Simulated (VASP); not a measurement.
# LaAl2BRu2 (scan) (P4/mmm) in VASP: single point with r2SCAN

Aim: the single point of LaAl2BRu2 (scan) with r2SCAN.

All numbers are computed with VASP 6.6.1; they aren't measurements. Logs are shortened: lines on timing, memory, paths and dates and some standing lists are left out, and cuts for length are marked.

### 1 The structure

Symmetry: P4/mmm, No. 123, tetragonal system. Conventional cell: a = 4.213 Å, b = 4.213 Å, c = 5.679 Å, α = 90.00°, β = 90.00°, γ = 90.00°. La (site symmetry 4/mmm) is surrounded by 2 B at 2.84 Å. Around Al (site symmetry 4mm) lie 4 Ru at 2.54 Å and 2 Al at 2.83 to 2.84 Å. B (site symmetry 4/mmm) has 4 Ru at 2.11 Å as nearest neighbours. Around Ru (site symmetry mmm) lie 2 B at 2.11 Å.

### 2 Single point, r2SCAN

Input file POSCAR:

```
LaAl2BRu2
1.0
    4.2133291248      0.0000000000      0.0000000000
    0.0000000000      4.2133291248      0.0000000000
    0.0000000000      0.0000000000      5.6786682422
La Al B Ru
1 2 1 2
Direct
    0.0000000000      0.0000000000      0.5000000000
    0.5000000000      0.5000000000      0.2504929985
    0.5000000000      0.5000000000      0.7495070015
    0.0000000000      0.0000000000      0.0000000000
    0.0000000000      0.5000000000      0.0000000000
    0.5000000000      0.0000000000      0.0000000000
```

Input file INCAR.step1:

```
ALGO = Normal
EDIFF = 1E-4
ENCUT = 520
GGA = PE
ISMEAR = 0
LASPH = True
LCHARG = False
LREAL = False
LWAVE = True
NBANDS = 33
NELM = 100
PREC = Accurate
SIGMA = 0.1
```

Input file INCAR.step2:

```
ALGO = Normal
EDIFF = 1E-6
ENCUT = 520
ISIF = 2
ISMEAR = 0
ISTART = 1
LASPH = True
LCHARG = True
LELF = True
LMIXTAU = True
LREAL = False
LVHAR = True
LWAVE = False
METAGGA = R2SCAN
NBANDS = 33
NELM = 100
PREC = Accurate
SIGMA = 0.1
```

Input file KPOINTS:

```
k-points
0
Gamma
  8 8 6
```

Potentials or basis: VASP PAW PBE potentials, release 64 (La, Al, B, Ru_pv).

Command:

```bash
cat potpaw_PBE.64/La/POTCAR potpaw_PBE.64/Al/POTCAR potpaw_PBE.64/B/POTCAR potpaw_PBE.64/Ru_pv/POTCAR > POTCAR
cp INCAR.step1 INCAR
mpirun -np 1 vasp_std > vasp.out
cp INCAR.step2 INCAR
mpirun -np 1 vasp_std > vasp.out
```

OUTCAR:

```text
EDIFF = 1E-6
   ENCUT = 520
   ISIF = 2
   ISMEAR = 0
   ISTART = 1
   LASPH = True
   LREAL = False
   METAGGA = R2SCAN
   NELM = 100
   PREC = Accurate

 ion  position               nearest neighbor table
   1  0.000  0.000  0.500-   4 2.84   4 2.84   2 3.30   3 3.30   2 3.30   3 3.30   2 3.30   3 3.30
                             2 3.30   3 3.30
   2  0.500  0.500  0.250-   5 2.54   6 2.54   6 2.54   5 2.54   3 2.83   3 2.84   1 3.30   1 3.30
                             1 3.30   1 3.30
   3  0.500  0.500  0.750-   5 2.54   6 2.54   6 2.54   5 2.54   2 2.83   2 2.84   1 3.30   1 3.30
                             1 3.30   1 3.30
   4  0.000  0.000  0.000-   5 2.11   6 2.11   5 2.11   6 2.11   1 2.84   1 2.84
   5  0.000  0.500  0.000-   4 2.11   4 2.11   2 2.54   3 2.54   2 2.54   3 2.54   6 2.98   6 2.98
                             6 2.98   6 2.98
   6  0.500  0.000  0.000-   4 2.11   4 2.11   2 2.54   2 2.54   3 2.54   3 2.54   5 2.98   5 2.98
                             5 2.98   5 2.98

  LATTYP: Found a simple tetragonal cell.
 ALAT       =     4.2133291248
 C/A-ratio  =     1.3477865303

  Lattice vectors:

 A1 = (   4.2133291248,   0.0000000000,   0.0000000000)
 A2 = (   0.0000000000,   4.2133291248,   0.0000000000)
 A3 = (   0.0000000000,   0.0000000000,   5.6786682422)

Analysis of symmetry for initial positions (statically):
=====================================================================
 Subroutine PRICEL returns:
 Original cell was already a primitive cell.

 Routine SETGRP: Setting up the symmetry group for a
 simple tetragonal supercell.

 Subroutine GETGRP returns: Found 16 space group operations
 (whereof 16 operations were pure point group operations)
 out of a pool of 16 trial point group operations.

The static configuration has the point symmetry D_4h.

Analysis of symmetry for dynamics (positions and initial velocities):
=====================================================================
 Subroutine PRICEL returns:
 Original cell was already a primitive cell.

 Routine SETGRP: Setting up the symmetry group for a
 simple tetragonal supercell.

 Subroutine GETGRP returns: Found 16 space group operations
 (whereof 16 operations were pure point group operations)
 out of a pool of 16 trial point group operations.

The dynamic configuration has the point symmetry D_4h.

 Subroutine INISYM returns: Found 16 space group operations
 (whereof 16 operations are pure point group operations),
 and found     1 'primitive' translations

----------------------------------------------------------------------------------------

                                     Primitive cell

  volume of cell :     100.8085

  direct lattice vectors                    reciprocal lattice vectors
     4.213329125  0.000000000  0.000000000     0.237342009  0.000000000  0.000000000
     0.000000000  4.213329125  0.000000000     0.000000000  0.237342009  0.000000000
     0.000000000  0.000000000  5.678668242     0.000000000  0.000000000  0.176097627

  length of vectors
     4.213329125  4.213329125  5.678668242     0.237342009  0.237342009  0.176097627

  position of ions in fractional coordinates (direct lattice)
     0.000000000  0.000000000  0.500000000
     0.500000000  0.500000000  0.250492999
     0.500000000  0.500000000  0.749507001
     0.000000000  0.000000000  0.000000000
     0.000000000  0.500000000  0.000000000
     0.500000000  0.000000000  0.000000000

  ion indices of the primitive-cell ions
   primitive index   ion index
                 1           1
                 2           2
                 3           3
                 4           4
                 5           5
                 6           6

----------------------------------------------------------------------------------------

 KPOINTS: k-points

Automatic generation of k-mesh.
 Grid dimensions read from file:
 generate k-points for:    8    8    6

 Generating k-lattice:

  Cartesian coordinates                     Fractional coordinates (reciprocal lattice)
     0.029667751  0.000000000  0.000000000     0.125000000  0.000000000  0.000000000
     0.000000000  0.029667751  0.000000000     0.000000000  0.125000000  0.000000000
     0.000000000  0.000000000  0.029349604     0.000000000  0.000000000  0.166666667

  Length of vectors
     0.029667751  0.029667751  0.029349604

  Shift w.r.t. Gamma in fractional coordinates (k-lattice)
     0.000000000  0.000000000  0.000000000

 Subroutine IBZKPT returns following result:
 ===========================================

 Found     60 irreducible k-points:

 Following reciprocal coordinates:
            Coordinates               Weight
  0.000000  0.000000  0.000000      1.000000
  0.125000  0.000000  0.000000      4.000000
  0.250000  0.000000  0.000000      4.000000
  0.375000  0.000000  0.000000      4.000000
  0.500000  0.000000  0.000000      2.000000
  0.125000  0.125000  0.000000      4.000000
[... 16 lines left out ...]
  0.375000  0.125000  0.166667     16.000000
  0.500000  0.125000  0.166667      8.000000
 [... further k-points ...]
   k-points           NKPTS =     60   k-points in BZ     NKDIM =     60   number of bands    NBANDS=     33
   number of dos      NEDOS =    301   number of ions     NIONS =      6
   total plane-waves  NPLWV =  43008
   dimension x,y,z NGX =    32 NGY =   32 NGZ =   42
   dimension x,y,z NGXF=    64 NGYF=   64 NGZF=   84
   ions per type =               1   2   1   2
   NGX,Y,Z   is equivalent  to a cutoff of  12.63, 12.63, 12.30 a.u.
   NGXF,Y,Z  is equivalent  to a cutoff of  25.25, 25.25, 24.59 a.u.
 SYSTEM =  unknown system
   PREC   = accura    normal or accurate (medium, high low for compatibility)
   ISTART =      1    job   : 0-new  1-cont  2-samecut
   ICHARG =      0    charge: 1-file 2-atom 10-const
   ISPIN  =      1    spin polarized calculation?
   LNONCOLLINEAR =      F non collinear calculations
   LSORBIT =      F    spin-orbit coupling
   LASPH  =      T    aspherical Exc in radial PAW
   ENCUT  =  520.0 eV  38.22 Ry    6.18 a.u.   7.83  7.83 10.56*2*pi/ulx,y,z
   NELM   =    100;   NELMIN=  2; NELMDL=  0     # of ELM steps
   EDIFF  = 0.1E-05   stopping-criterion for ELM
   LREAL  =      F    real-space projection
[... 7 lines left out ...]
   TEBEG  =    0.0;   TEEND  =   0.0 temperature during run
   PSTRESS=    0.0 pullay stress
   NELECT =      48.0000    total number of electrons
   NUPDOWN=      -1.0000    fix difference up-down
   EMIN   =  10.00;   EMAX   =-10.00  energy-range for DOS
   EFERMI =   0.00;   METHOD = LEGACY
   ISMEAR =     0;   SIGMA  =   0.10  broadening in eV -4-tet -1-fermi 0-gaus
   EFERMI_NEDOS =   21; number of points for ismear=-14 and -15
   IALGO  =     38    algorithm
   IMIX   =      4    mixing-type and parameters
     AMIX     =   0.40;   BMIX     =  1.00
     AMIX_MAG =   1.60;   BMIX_MAG =  1.00
  volume/ion in A,a.u.               =      16.80       113.38
  Fermi-wavevector in a.u.,A,eV,Ry     =   1.278369  2.415767 22.235004  1.634227
  Thomas-Fermi vector in A             =   2.410915
   LORBIT       =      0    0 simple, 1 ext, 2 COOP (PROOUT), +10 PAW based schemes
   METAGGA = R2SCAN    functional components
   LHFCALC =     F    Hartree Fock is set to
   AEXX    =    0.0000 exact exchange contribution
   IVDW    =     0    specifies the selected vdW correction
   LEPSILON=     F    determine dielectric tensor
   LRPA    =     F    only Hartree local field effects (RPA)
 non-spin polarized calculation
 Gauss-broadening in eV      SIGMA  =   0.10
  energy-cutoff  :      520.00
  volume of cell :      100.81
 maximum number of plane-waves:      2740
 NGX is ok and might be reduce to    32
   NGX = 15   NGY = 15   NGZ = 21

 number of electron      47.9999994 magnetization

 Free energy of the ion-electron system (eV)
  ---------------------------------------------------
  ext. energy  EPLUGINS =         0.00000000
  ---------------------------------------------------
  free energy    TOTEN  =      -105.57246304 eV

  energy without entropy =     -105.56191844  energy(sigma->0) =     -105.56719074

 E-fermi :   9.0219     XC(G=0): -12.1057

 val. band max:        9.0090681116   @ k =   0.2500   0.0000   0.1667
 cond. band min:       9.0220617282   @ k =   0.5000   0.0000   0.0000
 fundamental gap:      0.0129936166
 Fermi energy:         9.0219310811

 k-point     1 :       0.0000    0.0000    0.0000
  band No.  band energies     occupation
      1     -34.9922      2.00000
      2     -34.9922      2.00000
      3     -34.7161      2.00000
      4     -34.7161      2.00000
      5     -34.5512      2.00000
      6     -34.5018      2.00000
[... 25 lines left out ...]
     32      12.1427      0.00000
     33      12.1427      0.00000

 k-point     2 :       0.1250    0.0000    0.0000
  band No.  band energies     occupation
      1     -34.9862      2.00000
      2     -34.9861      2.00000
      3     -34.7229      2.00000
      4     -34.7223      2.00000
      5     -34.5492      2.00000
      6     -34.5036      2.00000
[... 25 lines left out ...]
     32      12.1068      0.00000
     33      12.1810      0.00000

 k-point     3 :       0.2500    0.0000    0.0000
  band No.  band energies     occupation
      1     -34.9704      2.00000
      2     -34.9702      2.00000
      3     -34.7409      2.00000
      4     -34.7386      2.00000
      5     -34.5436      2.00000
      6     -34.5087      2.00000
[... 25 lines left out ...]
     32      12.0039      0.00000
     33      12.2230      0.00000

 k-point     4 :       0.3750    0.0000    0.0000
  band No.  band energies     occupation
      1     -34.9517      2.00000
      2     -34.9517      2.00000
      3     -34.7617      2.00000
      4     -34.7575      2.00000
      5     -34.5354      2.00000
      6     -34.5166      2.00000
[... 673 lines left out ...]
     32      11.9703      0.00000
     33      12.1336      0.00000

 k-point    23 :       0.3750    0.1250    0.1667
  band No.  band energies     occupation
      1     -34.9990      2.00000
      2     -34.9015      2.00000
      3     -34.8072      2.00000
      4     -34.7150      2.00000
      5     -34.5347      2.00000
      6     -34.5172      2.00000
[... 25 lines left out ...]
     32      11.9494      0.00000
     33      12.1178      0.00000

 k-point    24 :       0.5000    0.1250    0.1667
  band No.  band energies     occupation
      1     -34.9955      2.00000
      2     -34.8895      2.00000
      3     -34.8189      2.00000
      4     -34.7196      2.00000
      5     -34.5259      2.00000
      6     -34.5259      2.00000
[... 25 lines left out ...]
     32      11.9456      0.00000
     33      12.1073      0.00000

 [... further k-points ...]

------------------------ aborting loop because EDIFF is reached ----------------------------------------

  FORCE on cell =-STRESS in cart. coord.  units (eV):
  Direction    XX          YY          ZZ          XY          YZ          ZX
  --------------------------------------------------------------------------------------
  -------------------------------------------------------------------------------------
  Total        0.0750186      0.0750186     -0.0879011      0.0000000      0.0000000     -0.0000000
  in kB        1.1922911      1.1922911     -1.3970366      0.0000000      0.0000000     -0.0000000
  external PRESSURE =       0.3291818 kB  Pullay stress =       0.0000000 kB

 VOLUME and BASIS-vectors are now :
 -----------------------------------------------------------------------------
  energy-cutoff  :      520.00
  volume of cell :      100.81
      direct lattice vectors                 reciprocal lattice vectors
     4.213329125  0.000000000  0.000000000     0.237342009  0.000000000  0.000000000
     0.000000000  4.213329125  0.000000000     0.000000000  0.237342009  0.000000000
     0.000000000  0.000000000  5.678668242     0.000000000  0.000000000  0.176097627

 POSITION                                       TOTAL-FORCE (eV/Angst)
 -----------------------------------------------------------------------------------
      0.00000      0.00000      2.83933         0.000000      0.000000      0.000000
      2.10666      2.10666      1.42247        -0.000000     -0.000000      0.014949
      2.10666      2.10666      4.25620         0.000000     -0.000000     -0.014949
      0.00000      0.00000      0.00000         0.000000      0.000000      0.000000
      0.00000      2.10666      0.00000         0.000000      0.000000      0.000000
      2.10666      0.00000      0.00000         0.000000      0.000000      0.000000
 -----------------------------------------------------------------------------------
    total drift:                                0.000000      0.000000     -0.000000

  FREE ENERGIE OF THE ION-ELECTRON SYSTEM (eV)
  ---------------------------------------------------
  free  energy   TOTEN  =      -105.5724630446 eV

  energy  without entropy=     -105.5619184387  energy(sigma->0) =     -105.56719074
```

It took 12 min on 1 thread of Intel Xeon Platinum 8259CL at 2.50GHz (Skylake/Cascade Lake), shared host; peak memory 0.37 GiB.

What came out:

```
Free energy            : -105.5725 eV
Pressure               : 0.0 GPa
Largest force          : 0.015 eV/Å
Band gap on the k mesh : none (metal or under the smearing width)
```

Forces on the atoms (eV/Å):
```
La   0.000  0.000  0.000
Al   0.000  0.000  0.015
Al   0.000  0.000 -0.015
B    0.000  0.000  0.000
Ru   0.000  0.000  0.000
Ru   0.000  0.000  0.000
```

Stress tensor (GPa, compression positive):
```
 0.12  0.00  0.00
 0.00  0.12  0.00
 0.00  0.00 -0.14
```

Caveat: the PAW data sets were made with another functional, which shifts forces and pressure a little. The run has no spin-orbit coupling, so splittings on La are missing.
